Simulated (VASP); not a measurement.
# MgTe (Fm-3m): band edges, masses and strain, part 5 of 8

Aim: the gap of MgTe, the masses at its band edges and their response to strain. The start is a computed cell from the Materials Project.

VASP 6.6.1, plane waves and PAW; the level of theory is named at each step.

So far, least gap on mesh and path (eV): step 3 (bands on a dense mesh, LDA) 0.338; step 5 (bands with spin-orbit coupling, LDA, spin-orbit coupling) 0.0533.

## 7. Dielectric tensor, Born charges and zone-centre modes (continued)

Level of this step: LDA; plane waves and PAW (Mg, Te) (VASP).

Transverse limit, no LO-TO splitting. Modes at Γ, with each element's share of the kinetic energy:

| mode | frequency (cm⁻¹) | symmetry | IR | Mg % | Te % |
| --- | --- | --- | --- | --- | --- |
| 1 | 0.0 | acoustic | 4.2e-8 | 16 | 84 |
| 2 | 0.0 | acoustic | 4.2e-8 | 16 | 84 |
| 3 | 0.0 | acoustic | 4.2e-8 | 16 | 84 |
| 4 | 134.8 | T1u | 0.37 | 84 | 16 |
| 5 | 134.8 | T1u | 0.37 | 84 | 16 |
| 6 | 134.8 | T1u | 0.37 | 84 | 16 |

Displacements in mode 4 (134.8 cm⁻¹), the largest set to 1:
```
Mg1  0.00  0.00  1.00
Te2  0.00  0.00 -0.19
```

## 8. Bands on the mesh of the strain series

The unstrained gap is taken on the mesh of the strained cells, so that mesh errors cancel.

INCAR reads:

```
SYSTEM = MgTe
PREC = Accurate
ENCUT = 400
EDIFF = 1E-06
NELM = 100
ISMEAR = 0
SIGMA = 0.02
LREAL = .FALSE.
ALGO = Normal
GGA = CA
NBANDS = 16
LORBIT = 11
LWAVE = .FALSE.
LCHARG = .FALSE.
KPAR = 4
ISIF = 2
```

POSCAR reads:

```
MgTe
1.0
    0.0000000000      2.9723950000      2.9723950000
    2.9723950000      0.0000000000      2.9723950000
    2.9723950000      2.9723950000      0.0000000000
Mg Te
1 1
Direct
    0.0000000000      0.0000000000      0.0000000000
    0.5000000000      0.5000000000      0.5000000000
```

KPOINTS reads:

```
Automatic mesh
0
Gamma
8 8 8
0 0 0
```

KPOINTS_OPT reads:

```
Line mode
16
Line-mode
Reciprocal
  0.00000000   0.00000000   0.00000000 GAMMA
  0.50000000   0.00000000   0.50000000 X

  0.50000000   0.00000000   0.50000000 X
  0.50000000   0.25000000   0.75000000 W

  0.50000000   0.25000000   0.75000000 W
  0.37500000   0.37500000   0.75000000 K

  0.37500000   0.37500000   0.75000000 K
  0.00000000   0.00000000   0.00000000 GAMMA

  0.00000000   0.00000000   0.00000000 GAMMA
  0.50000000   0.50000000   0.50000000 L

  0.50000000   0.50000000   0.50000000 L
  0.62500000   0.25000000   0.62500000 U

  0.62500000   0.25000000   0.62500000 U
  0.50000000   0.25000000   0.75000000 W

  0.50000000   0.25000000   0.75000000 W
  0.50000000   0.50000000   0.50000000 L

  0.50000000   0.50000000   0.50000000 L
  0.37500000   0.37500000   0.75000000 K

  0.62500000   0.25000000   0.62500000 U
  0.50000000   0.00000000   0.50000000 X
```

PAW data sets: Mg and Te (LDA family, release 64).

Started as:

```sh
$ mpirun -np 4 vasp_std
```

The program printed:

```text
[... set-up lines as in an earlier step ...]
 entering main loop
       N       E                     dE             d eps       ncg     rms          rms(c)
DAV:   1     0.157028887032E+02    0.15703E+02   -0.25066E+03   968   0.306E+02
DAV:   2    -0.650606385340E+01   -0.22209E+02   -0.21192E+02  1232   0.638E+01
DAV:   3    -0.754183790073E+01   -0.10358E+01   -0.10346E+01  1184   0.131E+01
DAV:   4    -0.755262287168E+01   -0.10785E-01   -0.10784E-01  1232   0.159E+00
DAV:   5    -0.755279953303E+01   -0.17666E-03   -0.17666E-03  1224   0.186E-01    0.330E+00
DAV:   6    -0.735737738530E+01    0.19542E+00   -0.22809E-01  1104   0.126E+00    0.216E+00
DAV:   7    -0.731160821911E+01    0.45769E-01   -0.14519E-01  1152   0.104E+00    0.817E-01
DAV:   8    -0.730932734028E+01    0.22809E-02   -0.90700E-03  1000   0.352E-01    0.199E-01
DAV:   9    -0.730932577810E+01    0.15622E-05   -0.68683E-04  1176   0.910E-02    0.614E-02
DAV:  10    -0.730928853178E+01    0.37246E-04   -0.11847E-04  1136   0.335E-02    0.123E-02
DAV:  11    -0.730928897177E+01   -0.43999E-06   -0.10400E-05  1208   0.115E-02    0.162E-02
DAV:  12    -0.730928880612E+01    0.16565E-06   -0.18611E-07   704   0.189E-03
   1 F= -.73092888E+01 E0= -.73092888E+01  d E =-.116503E-14
 Start KPOINTS_OPT (optional k-point list driver)
k-point batch [1-29\160]
       N       E                     dE             ncg
DAV:   1     0.708728558045E+03   -0.46849E+04      968
DAV:   2     0.900153939648E+02   -0.61871E+03     1240
DAV:   3     0.637990990210E+02   -0.26216E+02     1216
DAV:   4     0.635246209044E+02   -0.27448E+00     1184
DAV:   5     0.635194756361E+02   -0.51453E-02     1200
DAV:   6     0.635193443352E+02   -0.13130E-03     1296
DAV:   7     0.635193413013E+02   -0.30339E-05     1120
DAV:   8     0.635193412141E+02   -0.87175E-07      984
[...]
k-point batch [146-160\160]
       N       E                     dE             ncg
DAV:   1     0.364606875712E+04   -0.32529E+04      488
DAV:   2     0.332460381864E+04   -0.32146E+03      624
DAV:   3     0.331232512607E+04   -0.12279E+02      688
DAV:   4     0.331218423039E+04   -0.14090E+00      560
DAV:   5     0.331218115520E+04   -0.30752E-02      688
DAV:   6     0.331218107311E+04   -0.82087E-04      544
DAV:   7     0.331218107062E+04   -0.24922E-05      704
DAV:   8     0.331218107056E+04   -0.62406E-07      464
```

The job ended after 18 s (4 MPI ranks of Intel Xeon Platinum 8259CL at 2.50GHz (Skylake/Cascade Lake), shared host; peak memory 0.59 GiB).

Parts of OUTCAR (step 8):

```text
   k-points           NKPTS =     29   k-points in BZ     NKDIM =     29   number of bands    NBANDS=     16

   NELECT =       8.0000    total number of electrons

 E-fermi :   4.5145

 k-point     1 :       0.0000    0.0000    0.0000
  band No.  band energies     occupation
      1      -7.0411      2.00000
      2       4.4150      2.00000
      3       4.4150      2.00000
      4       4.4150      2.00000
      5       6.4475      0.00000
      6      10.4080      0.00000
      7      10.4080      0.00000
      8      10.4080      0.00000
      9      12.6250      0.00000
    ...

  Total       -0.8316322     -0.8316322     -0.8316322      0.0000000      0.0000000     -0.0000000
  in kB      -25.3683564    -25.3683564    -25.3683564      0.0000000      0.0000000     -0.0000000
  external PRESSURE =     -25.3683564 kB  Pullay stress =       0.0000000 kB

  FREE ENERGIE OF THE ION-ELECTRON SYSTEM (eV)
  ---------------------------------------------------
  free  energy   TOTEN  =        -7.3092888061 eV

  energy  without entropy=       -7.3092888061  energy(sigma->0) =       -7.30928881

[... 9 parts as in an earlier step ...]

[... 8 further parts left out ...]
```

Numbers from this step:

* SCF cycles: 12
* bands: 16
* irreducible k-points: 29
* free energy (TOTEN): -7.309 eV
* Fermi energy: 4.514 eV
* pressure: -2.537 GPa
* least gap on mesh and path: 0.3368 eV
* least direct gap on mesh and path: 2.032 eV
* valence top at k: 0.075, 0.075, 0.15

Electronic bands along the path, in eV, zero at the valence-band top; v1 is the highest filled band, c1 the lowest empty one:

| point | v3 | v2 | v1 | c1 | c2 | c3 | c4 |
| --- | --- | --- | --- | --- | --- | --- | --- |
| Γ | -0.01 | -0.01 | -0.01 | 2.03 | 5.99 | 5.99 | 5.99 |
| 0.47 of the way | -2.44 | -0.99 | -0.99 | 2.78 | 4.15 | 6.09 | 7.74 |
| X | -4.10 | -1.82 | -1.82 | 0.34 | 3.07 | 9.91 | 9.91 |
| 0.47 of the way | -3.90 | -2.35 | -2.30 | 1.42 | 3.96 | 7.48 | 9.33 |
| W | -3.24 | -3.24 | -2.77 | 3.17 | 5.19 | 6.37 | 6.37 |
| 0.47 of the way | -3.53 | -3.29 | -2.14 | 2.49 | 5.38 | 6.00 | 7.67 |
| K | -3.65 | -3.41 | -1.45 | 1.65 | 5.18 | 7.03 | 8.34 |
| 0.47 of the way | -3.37 | -1.76 | -0.27 | 4.08 | 4.95 | 5.03 | 5.95 |
| Γ | -0.01 | -0.01 | -0.01 | 2.03 | 5.99 | 5.99 | 5.99 |
| 0.47 of the way | -2.77 | -0.26 | -0.26 | 3.35 | 5.44 | 5.44 | 6.29 |
| L | -4.87 | -0.51 | -0.51 | 3.11 | 4.39 | 4.39 | 5.94 |
| 0.47 of the way | -4.55 | -1.85 | -0.87 | 2.89 | 4.86 | 5.24 | 8.08 |
| U | -3.65 | -3.41 | -1.45 | 1.65 | 5.18 | 7.03 | 8.34 |
| 0.47 of the way | -3.56 | -3.32 | -2.01 | 2.33 | 5.34 | 6.13 | 7.86 |
| W | -3.24 | -3.24 | -2.77 | 3.17 | 5.19 | 6.37 | 6.37 |
| 0.47 of the way | -4.32 | -2.30 | -1.35 | 3.15 | 4.33 | 6.49 | 7.64 |
| L | -4.87 | -0.51 | -0.51 | 3.11 | 4.39 | 4.39 | 5.94 |
| 0.53 of the way | -4.46 | -2.12 | -0.96 | 2.69 | 5.20 | 5.46 | 7.84 |
| K | -3.65 | -3.41 | -1.45 | 1.65 | 5.18 | 7.03 | 8.34 |
| jump to U | -3.65 | -3.41 | -1.45 | 1.65 | 5.18 | 7.03 | 8.34 |
| 0.53 of the way | -4.00 | -2.42 | -1.74 | 0.84 | 3.57 | 8.57 | 9.43 |
| X | -4.10 | -1.82 | -1.82 | 0.34 | 3.07 | 9.91 | 9.91 |

Of the projections kept (Mg, Te), the largest for each band there; the rest of the weight can lie on other orbitals:

| point | v3 | v2 | v1 | c1 | c2 | c3 | c4 |
| --- | --- | --- | --- | --- | --- | --- | --- |
| Γ | Te 0.95 | Te 0.95 | Te 0.95 | Te 0.60 | Te 0.74 | Te 0.74 | Te 0.74 |
| X | Te 0.89 | Te 0.91 | Te 0.91 | Mg 0.75 | Te 0.74 | Te 0.57 | Te 0.57 |
| W | Te 0.90 | Te 0.90 | Te 0.72 | Te 0.62 | Mg 0.57 | Te 0.88 | Te 0.88 |
| K | Te 0.89 | Te 0.77 | Te 0.93 | Mg 0.61 | Te 0.81 | Te 0.59 | Te 0.51 |
| Γ | Te 0.96 | Te 0.95 | Te 0.95 | Te 0.60 | Te 0.74 | Te 0.74 | Te 0.74 |
| L | Te 0.74 | Te 0.97 | Te 0.97 | Te 0.73 | Mg 0.58 | Mg 0.58 | Mg 0.73 |

The electronic bands as a text plot (rows in eV, shown from -4.9 to 6.3 only):

```
    6.1 |++           ++  ++ +  ++++++ ++++  +  +    +  +   +
    5.6 |  ++        +   + ++ +++   ++       ++  +         + +
    5.2 | ++          +++   +++       +     +  ++++   +    +
    4.7 |           +                  ++  ++      ++  + ++   +
    4.2 |   +                ++          +++         +  +++
    3.8 |    ++    +           +                      ++       +
    3.3 |  ++  ++++   +     +        +++++++      +++++++++     +
    2.8 | +          +     +    +   +       +    +         +
    2.4 |+   +      +  +  +      + +         +  +           +
    1.9 |     +         ++        +           ++             +
    1.4 |                                                     +
    1.0 |      +   +                                           +
    0.5 |       +++                                             +
    0.0 |*                    *******
   -0.4 | **                **  *  * *******           ***
   -0.9 | * *             **  ***          ***        ** ***
   -1.4 |  * ***        **          *         **     **   * ***
   -1.8 |       ***          *              *   *   **         **
   -2.3 |   *      *   *    *  *     *           * *       *   *
   -2.8 |    *      ***    *  *              *    * *       *
   -3.2 |     *      ******  *        *       ******         **
   -3.7 |      *    *  **** *                 ***  *         **
   -4.2 |       ****       *           *     *      *       *  **
   -4.6 |                               *****        *******
         Γ       X    W  K        Γ      L     U  W     L   K|U X
```

The path shows an indirect gap of 0.34 eV (valence top between K and Γ, conduction bottom at X). The least direct gap is 2.03 eV.

## 9. Strained cell, atoms relaxed, strain hydrostatic -0.5 %

Strain can move atoms inside the cell where symmetry leaves them free, so a relaxation comes before the gap is read.

Changes to INCAR since step 8:

```diff
@@ -10,3 +10,3 @@
 GGA = CA
-NBANDS = 16
+NBANDS = 10
 LORBIT = 11
@@ -15,2 +15,5 @@
 KPAR = 4
+IBRION = 2
+NSW = 30
 ISIF = 2
+EDIFFG = -0.003
```

POSCAR reads:

```
MgTe
1.0
    0.0000000000      2.9575330250      2.9575330250
    2.9575330250      0.0000000000      2.9575330250
    2.9575330250      2.9575330250      0.0000000000
Mg Te
1 1
Direct
    0.0000000000      0.0000000000      0.0000000000
    0.5000000000      0.5000000000      0.5000000000
```

KPOINTS is that of step 8.

Started as:

```sh
$ mpirun -np 4 vasp_std
```

The program printed:

```text
[... set-up lines as in an earlier step ...]
 entering main loop
       N       E                     dE             d eps       ncg     rms          rms(c)
DAV:   1     0.157147537480E+02    0.15715E+02   -0.27891E+03   596   0.495E+02
DAV:   2    -0.653797318888E+01   -0.22253E+02   -0.20747E+02   734   0.785E+01
DAV:   3    -0.754781043891E+01   -0.10098E+01   -0.10080E+01   708   0.180E+01
DAV:   4    -0.755754997801E+01   -0.97395E-02   -0.97390E-02   714   0.219E+00
DAV:   5    -0.755770369283E+01   -0.15371E-03   -0.15371E-03   710   0.249E-01    0.335E+00
DAV:   6    -0.736720874794E+01    0.19049E+00   -0.28624E-01   614   0.199E+00    0.220E+00
DAV:   7    -0.732240500822E+01    0.44804E-01   -0.18274E-01   654   0.163E+00    0.820E-01
DAV:   8    -0.732017302370E+01    0.22320E-02   -0.80944E-03   640   0.484E-01    0.235E-01
DAV:   9    -0.732010731907E+01    0.65705E-04   -0.40349E-04   704   0.118E-01    0.661E-02
DAV:  10    -0.732010239598E+01    0.49231E-05   -0.22624E-05   654   0.244E-02    0.312E-02
DAV:  11    -0.732010142418E+01    0.97180E-06   -0.60962E-06   662   0.111E-02
   1 F= -.73201014E+01 E0= -.73201014E+01  d E =-.732010E+01
 curvature:   0.00 expect dE= 0.000E+00 dE for cont linesearch  0.000E+00
 trial: gam= 0.00000 g(F)=  0.288E-61 g(S)=  0.000E+00 ort = 0.000E+00 (trialstep = 0.100E+01)
 search vector abs. value=  0.100E-09
 reached required accuracy - stopping structural energy minimisation
```

Elapsed: 3.6 s, on 4 MPI ranks; peak memory 0.53 GiB; 11 s of CPU time.

Parts of OUTCAR (step 9):

```text
   ENCUT  =  400.0 eV  29.40 Ry    5.42 a.u.   6.82  6.82  6.82*2*pi/ulx,y,z

   NELECT =       8.0000    total number of electrons

 E-fermi :   4.7189

 k-point     1 :       0.0000    0.0000    0.0000
  band No.  band energies     occupation
      1      -6.9756      2.00000
      2       4.5654      2.00000
      3       4.5654      2.00000
      4       4.5654      2.00000
      5       6.6944      0.00000
      6      10.5460      0.00000
      7      10.5460      0.00000
      8      10.5460      0.00000
      9      12.7947      0.00000
    ...

  Total       -0.6039674     -0.6039674     -0.6039674     -0.0000000     -0.0000000      0.0000000
  in kB      -18.7027423    -18.7027423    -18.7027423     -0.0000000     -0.0000000      0.0000000
  external PRESSURE =     -18.7027423 kB  Pullay stress =       0.0000000 kB

 POSITION                                       TOTAL-FORCE (eV/Angst)
 -----------------------------------------------------------------------------------
      0.00000      0.00000      0.00000        -0.000000      0.000000      0.000000
      2.95753      2.95753      2.95753         0.000000     -0.000000     -0.000000
 -----------------------------------------------------------------------------------
    total drift:                                0.000000      0.000000      0.000000

  FREE ENERGIE OF THE ION-ELECTRON SYSTEM (eV)
  ---------------------------------------------------
  free  energy   TOTEN  =        -7.3201014242 eV

  energy  without entropy=       -7.3201014242  energy(sigma->0) =       -7.32010142

[... 5 parts as in an earlier step ...]

[... 12 further parts left out ...]
```

CONTCAR:

```
MgTe
   1.00000000000000
     0.0000000000000000    2.9575330250000000    2.9575330250000000
     2.9575330250000000    0.0000000000000000    2.9575330250000000
     2.9575330250000000    2.9575330250000000    0.0000000000000000
  Mg              Te
     1     1
Direct
     0.0000000000000000    0.0000000000000000    0.0000000000000000
     0.5000000000000000    0.5000000000000000    0.5000000000000000
```

The forces vanish from the start, and no atom moves.

This step gave:

```
SCF cycles                     : 11
bands                          : 10
free energy (TOTEN)            : -7.320 eV
Fermi energy                   : 4.719 eV
pressure                       : -1.870 GPa
valence top at k               : 0, 0, 0
gap on the k-mesh              : 0.3524 eV
least direct gap on the k-mesh : 2.129 eV
```

(Continued in part 6 of 8.)

[Lines on the potential files, build, host, timing and source positions are cut from VASP's logs without a mark.]

[Logs are printed without paths, hosts, clocks, repeated set-up lines and the standing remarks that a program may print on its own settings, such as how far it seeks lower states.]

[Hosts, paths, dates, database ids (printed as entryN), source tags and the programs' standing remarks are cut or masked in the printed files.]

[In band tables of VASP the shares of atoms and orbitals are scaled to a sum of 1 inside the atoms' spheres.]

[Gaps and slopes under strain along one axis are those of the sampled path and mesh points; where strain splits equal valleys, another of them can be the edge.]
